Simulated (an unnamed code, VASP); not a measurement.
# HfN in two plane-wave programs, part 2 of 2

One calculation is typed for both programs; each brings its own data sets. How far apart do they land? The cell is taken from a series of runs on this material, whose earlier steps may have relaxed, scaled, displaced or heated it; both programs get it as it stands.

VASP 6.6.1 and the unnamed code.

So far: The structure; VASP: zone-centre phonons, PBEsol.

### 3. The unnamed code: zone-centre phonons, PBEsol

Level of this step: the unnamed code beside VASP: Kohn-Sham DFT, plane waves, PBEsol (unnamed code).

The unnamed code runs on its PAW soft_1 files.

The same cell, functional, mesh and smearing now go to the unnamed code, which takes its cutoff from its data sets.

Contents of input.yaml:

```yaml
crystal:
  lattice:
    - [0.0286537165, 2.2569600666, 2.2569600666]
    - [2.2569600666, 0.0286537165, 2.2569600666]
    - [2.2569600666, 2.2569600666, 0.0286537165]
  atoms:
    - { symbol: "N", position: [0.5, 0.5, 0.5] }
    - { symbol: Hf, position: [0.0, 0.0, 0.0] }
kpoints:
  mp_grid: { grid: [16, 16, 16] }
hamiltonian:
  xc: pbesol
  pseudopotentials: { kind: paw, paw: { folder: soft_1 }, xc_functional: pbe }
scf:
  occupations: { method: methfessel_paxton, width: 0.2 }
output:
  eigenvalues: true
phonons:
  method: dfpt
```

Launch:

```sh
$ dft run input.yaml --threads 4 --pin off --max-ram 10240MiB --backend cpu --events-out ev --progress --plain --runs-dir out
```

Numbers of over 12 decimals in the logs are rounded to 6 here.

The log of the run:

```text
Engine: dft, aarch64-unknown-linux-gnu
Pseudopotentials: kind: paw
Pseudopotential: N, paw, valence charge 5, recommended cutoff 420 eV (normal), soft_1/N.paw
Pseudopotential: Hf, paw, valence charge 26, recommended cutoff 420 eV (normal), soft_1/Hf.paw
Functional definition: PBEsol
  exchange = pbesol_x
  correlation = pbesol_c
Crystal: 2 atoms, lattice volume = 22.555 Å³
Basis set: ecut = 420 eV, 435 PW (Γ), exchange–correlation on 48×48×48 points (8 copies of the dense FFT grid, shifted against one another)
Bands: 20, of which v1, the nominal top of the filled ones, is band 16 counted from 1 (15 counted from 0)
Symmetry: 12 space group operations
k-points: 1098 of 4096 (irreducible under 2 space group operations, time reversal used)
Non-local potential: N, projectors of the file, l = 0: 2, l = 1: 2, l = 2: 1
Non-local potential: Hf, projectors of the file, l = 0: 3, l = 1: 2, l = 2: 2, l = 3: 3
PAW form: soft (Blöchl's): semilocal exchange-correlation on the pseudo side does not see the compensation charge
PAW frozen core: N, regenerated for the run's functional, and the local potential with it (the file was generated under x = pbe(κ = 0.804, μ = 0.219515), c = pbe(β = 0.066725))
PAW frozen core: Hf, regenerated for the run's functional, and the local potential with it (the file was generated under x = pbe(κ = 0.804, μ = 0.219515), c = pbe(β = 0.066725))
PAW one-centre angular grid: N, 110 points (default); XC on 64 Gauss nodes
PAW one-centre angular grid: Hf, 590 points (default); XC on 64 Gauss nodes
Initial density: superposition of atomic densities (chi_scale 0.1, normalization cell, long waves kept (reshape's long-wave potential 0.00 eV rms))
Initial wavefunctions: pseudopotential atomic-orbital guess
Functional: x = pbesol(κ = 0.804, μ = 0.123457), c = pbesol(β = 0.046)
SCF iter   1: F=—  HF=-15981.046396 eV  |F-HF|=—  |Δ(HF+E_count)|=         —  Δρ=4.70e-2  dr2=2.64e-1  ethr=3.10e-3  ⟨swp⟩=4.8  Hψ=95039  notcnv=0
preconditioner: auto → Kerker (q_TF=auto, 2.877 Å⁻¹)  [metal: Δε(μ)=0.009 eV  Ē_g=19.136 eV  σ=0.200 eV  W_gap=0.04  n_scr=14 (ndim 8)  ℏωp=42.1 eV  f_vac=0.000  D(μ)=0.55/eV (n_scr^D=0)]
SCF iter   2: F=—  HF=-15981.025506 eV  |F-HF|=—  |Δ(HF+E_count)|=   2.09e-2  S|Δr|=    0.00e0  Δρ=2.87e-2  dr2=7.96e-2  ethr=8.51e-4  ⟨swp⟩=1.2  Hψ=30990  notcnv=0
SCF iter   3: F=—  HF=-15981.017769 eV  |F-HF|=—  |Δ(HF+E_count)|=   7.74e-3  S|Δr|=    0.00e0  Δρ=6.00e-3  dr2=7.78e-3  ethr=2.57e-4  ⟨swp⟩=1.0  Hψ=21680  notcnv=0
SCF iter   4: F=—  HF=-15981.016369 eV  |F-HF|=—  |Δ(HF+E_count)|=   1.40e-3  S|Δr|=    0.00e0  Δρ=1.51e-3  dr2=3.01e-4  ethr=2.51e-5  ⟨swp⟩=2.9  Hψ=35567  notcnv=0
SCF iter   5: F=—  HF=-15981.016457 eV  |F-HF|=—  |Δ(HF+E_count)|=   8.77e-5  S|Δr|=    0.00e0  Δρ=9.91e-4  dr2=1.34e-4  ethr=9.72e-7  ⟨swp⟩=2.4  Hψ=40170  notcnv=0
SCF iter   6: F=—  HF=-15981.016340 eV  |F-HF|=—  |Δ(HF+E_count)|=   1.17e-4  S|Δr|=    0.00e0  Δρ=3.80e-4  dr2=2.08e-5  ethr=4.32e-7  ⟨swp⟩=2.9  Hψ=45522  notcnv=0
SCF iter   7: F=—  HF=-15981.016331 eV  |F-HF|=—  |Δ(HF+E_count)|=   8.57e-6  S|Δr|=    0.00e0  Δρ=9.80e-5  dr2=1.41e-6  ethr=6.71e-8  ⟨swp⟩=2.8  Hψ=44141  notcnv=0
SCF iter   8: F=—  HF=-15981.016331 eV  |F-HF|=—  |Δ(HF+E_count)|=   2.63e-7  S|Δr|=    0.00e0  Δρ=1.74e-5  dr2=4.46e-8  ethr=4.54e-9  ⟨swp⟩=2.4  Hψ=39838  notcnv=0
SCF iter   9: F=—  HF=-15981.016331 eV  |F-HF|=—  |Δ(HF+E_count)|=   1.36e-9  S|Δr|=    0.00e0  Δρ=2.67e-6  dr2=1.13e-9  ethr=1.44e-10  ⟨swp⟩=3.0  Hψ=42082  notcnv=0
SCF iter  10: F=—  HF=-15981.016331 eV  |F-HF|=—  |Δ(HF+E_count)|=  2.73e-10  S|Δr|=    0.00e0  Δρ=6.60e-7  dr2=1.05e-10  ethr=3.66e-12  ⟨swp⟩=2.2  Hψ=39845  notcnv=0
SCF iter  11: F=-15981.016331 eV  HF=-15981.016331 eV  |F-HF|=1.82e-12  |Δ(HF+E_count)|=  2.00e-11  S|Δr|=    0.00e0  Δρ=1.06e-7  dr2=2.93e-12  ethr=1.00e-12  ⟨swp⟩=8.0  Hψ=125235  notcnv=0
SCF 1 converged in 11 iterations: F = -15981.016331 eV  dr2 = 2.93e-12
  greatest PAW one-centre occupation: 0.998 electrons in one spin orbital (limit 2), on the Hf atom at site 1 (counted from 0), in its partial waves of l = 0
DFPT response loops at Γ: preconditioner auto → Kerker (q_TF=auto, 2.877 Å⁻¹) (partly filled bands, converged f_vac=0.000); β = 1.00, the filter's whole step (`scf.mixing.beta` (0.50) is not read by the response loops under this deck's `scf.mixing.preconditioner`; to damp them name `kerker` or `kerker_dos`, under which they read `scf.mixing.beta`, and type it under 1.00, their step now; both keys bind the ground state too); Broyden in place of MSR1
SCF converged after 11 iterations
Stability not checked: this state was not tested for a lower state beside it, because cold or Methfessel-Paxton smearing, or corrected tetrahedra, fill the levels in a way that the test cannot read (fill_not_monotonic; see scf.lower_state_search)
Free energy (F): -15981.016331 eV
Harris-Foulkes:  -15981.016331 eV  (|F-HF|=1.82e-12)
Internal energy: -15981.016455 eV  (E = F + TS)
E sigma→0 (E₀):  -15981.016362 eV
Entropy (-TS):   0.000124 eV (0.062 meV/atom)
Fermi energy:    22.503073 eV
Step filling:    the computed levels leave a gap of 0.0030 eV = 0.0 smearing widths at the electron count; against every level under it full and every level over it empty, smearing changes F+E_penalty+E_count by -0.135 meV and its σ→0 estimate by -0.166 meV
--- Per-component energies (eV) ---
  E_band       = 141.766457
  E_kinetic    = 540.515886
  E_local      = -5886.246465  (includes V_loc(G=0)·N_el)
  E_nonlocal   = 103.062503
  E_hartree    = 2900.985317
  E_xc         = -325.334762
  E_vxc        = -332.208723  (∫ρ·V_xc dr)
  E_paw        = -7701.198097  (= ΣΔE_a)
  E_vpaw       = -85.328297  (= ΣTr[D̂ρ^β])
  E_aug_tail   = 0.000997  (compensation charges beyond the density's cutoff)
  E_ewald      = -5614.080989
  E_core_change = 1.279155  (= ΣΔE_core)
  E_smearing   = 0.000124  (= −TS)
  E_closure    = 0.000000  (closes the sum)
  Σ components = -15981.016331   (vs F -15981.016331, Δ=0.00e0)
--- Band table (eV; the first three rows and the last of 1098) ---
  k-point 0: bands = [... 12 lower, 19.5257, 19.6275, 19.6275, 21.8796, 22.1928, 22.1928, 24.4816, 24.4816]
  k-point 1: bands = [... 12 lower, 19.1893, 19.2797, 19.3737, 22.0254, 22.3098, 22.3315, 24.7916, 24.8071]
  k-point 2: bands = [... 12 lower, 18.2615, 18.6689, 18.7896, 22.3717, 22.5392, 22.7004, 25.5422, 25.6419]
  k-point 1097: bands = [... 12 lower, 13.4299, 16.2990, 16.2990, 25.7801, 26.1776, 26.1776, 27.1060, 31.5013]
--- Phonons (Γ-DFPT): 2 representative perturbations + reference, on 1098 of 4096 k-points (Σ response iterations 7) ---
  k mesh reduced under 2 symmetry operations, with k and −k counted as one. Each operation leaves every solved perturbation unchanged. A smaller set is not used because it would not reduce the number of displacements times k-points to solve
  ASR residual: 3.869e-5 → 0.000e0 eV/Å²; symmetrization residual: 1.663e-6 eV/Å²
  ASR residual per site (eV/Å²): 2.23e-5 3.87e-5
  Γ frequencies (cm⁻¹): 0.00 0.00 0.00 510.41 514.45 514.45
  non-analytic LO–TO correction: not included (Born effective charges unavailable; polar crystals: no LO–TO splitting at Γ)
```

It took 45 s on 4 threads of Arm Neoverse V1, shared host; peak memory 1.7 GiB.

### 4. Comparison

Known differences besides the potentials themselves: the data sets hold 31 valence electrons in the unnamed code (on its PAW soft_1 files) and 15 in VASP; the cutoff is 420 eV in the unnamed code and 600 eV in VASP; the unnamed code makes its cores anew for this functional, VASP keeps those of its PBE data sets. Total energies have different zeros and are not compared.

The two programs side by side:

```csv
quantity,unnamed code,VASP,difference
optical mode 1 (cm⁻¹),510.4,512.4,-0.39 %
optical mode 2 to 3 (cm⁻¹),514.5,516.1,-0.31 %
```

Modes are paired by rising frequency, not by their patterns, so a pair may set unlike modes beside each other; they are those without the splitting of longitudinal modes.

### 5. Results

```yaml
r_m_s_difference_of_the_optical_zone_centre_modes_each_program_s_sorted_by_frequency_zone_centre_phonons_pbesol: 1.8 cm⁻¹
```

The r.m.s. difference of the optical zone-centre modes, each program's sorted by frequency is 1.8 cm⁻¹ (zone-centre phonons, PBEsol). The data sets hold unlike numbers of valence electrons (31 in the unnamed code and 15 in VASP), so part of the differences may come from the potentials. How closely two codes agree says nothing of how well the functional describes the real material.

[Lines on the potential files, build, host, timing and source positions are cut from VASP's logs without a mark.]

[Logs are printed without paths, hosts, clocks, repeated set-up lines and the standing remarks that a program may print on its own settings, such as how far it seeks lower states.]

[Hosts, paths, dates, database ids (printed as entryN), source tags and the programs' standing remarks are cut or masked in the printed files.]

[VASP runs that did not converge can be left out without a line of their own.]
